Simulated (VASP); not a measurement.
Write the native input for VASP 6.6.1 that does the following.

```yaml
Task: relaxation of cell and atoms
Functional: PBEsol
Potentials_or_basis: VASP PAW PBE potentials, release 64 (Co, Pd)
Cutoff: 600 eV
k_mesh: 7 × 7 × 7
Occupations: fermi-dirac, width 0.1 eV
Spin: collinear spin, ferromagnetic start
Starting_moments: "[3.2, 0.0, 0.0, 0.0] μB"
Target_pressure: 5 GPa
Dipole_correction: no
Further_INCAR_settings: ALGO = Normal; EDIFF = 1e-07; IBRION = 2; EDIFFG = -0.05; NSW = 100; ISIF = 3
```

The structure of CoPd3 lies in POSCAR:

```
CoPd3
1.0
    3.8503750000      0.0000000000      0.0000000000
    0.0000000000      3.8503750000      0.0000000000
    0.0000000000      0.0000000000      3.8503750000
Co Pd
1 3
Direct
    0.0000000000      0.0000000000      0.0000000000
    0.0000000000      0.5000000000      0.5000000000
    0.5000000000      0.0000000000      0.5000000000
    0.5000000000      0.5000000000      0.0000000000
```

The input as run:

INCAR

```
SYSTEM = CoPd3
PREC = Accurate
ENCUT = 600
EDIFF = 1E-7
ISMEAR = -1
SIGMA = 0.1
LREAL = .False.
LASPH = .True.
NELM = 150
ALGO = Normal
ISIF = 3
LWAVE = .False.
LCHARG = .False.
ISPIN = 2
MAGMOM = 3.2 0 0 0
LORBIT = 11
LMAXMIX = 4
GGA = PS
IBRION = 2
NSW = 100
EDIFFG = -0.05
PSTRESS = 50.0
```

KPOINTS

```
regular mesh
0
Gamma
  7 7 7
  0 0 0
```

Potentials or basis: VASP PAW PBE potentials, release 64 (Co, Pd).

The run is started by

```bash
$ cat potpaw_PBE.64/Co/POTCAR potpaw_PBE.64/Pd/POTCAR > POTCAR
$ mpirun -np 1 vasp_std > vasp.out
```

Results of the run:

```json
{
  "Relaxed volume": "13.41 Å³/atom",
  "Relaxed cell": "a = 3.771 Å, b = 3.771 Å, c = 3.771 Å, α = 90.00°, β = 90.00°, γ = 90.00°",
  "Space group after relaxing (to 0.1 Å)": "Pm-3m (No. 221)",
  "Energy change on relaxing (the run minimises the enthalpy)": "-10.0 meV/atom",
  "Ionic steps": "3",
  "Pressure after relaxing": "4.6 GPa",
  "Net moment": "2.87 μB per cell",
  "Site moments": "Co +1.97; Pd +0.30 μB",
  "Valence electrons inside the program's atomic spheres": "Co 8.00; Pd 9.61"
}
```

Caveat: the cell is relaxed towards a set pressure, so the run minimises the enthalpy, not the energy; the PAW data sets were made with another functional, which shifts forces and pressure a little.

It took 4.4 min on 1 thread of AMD EPYC 7R43 64-Core Processor (Zen 3), with other jobs on the host, peak memory 0.21 GiB.
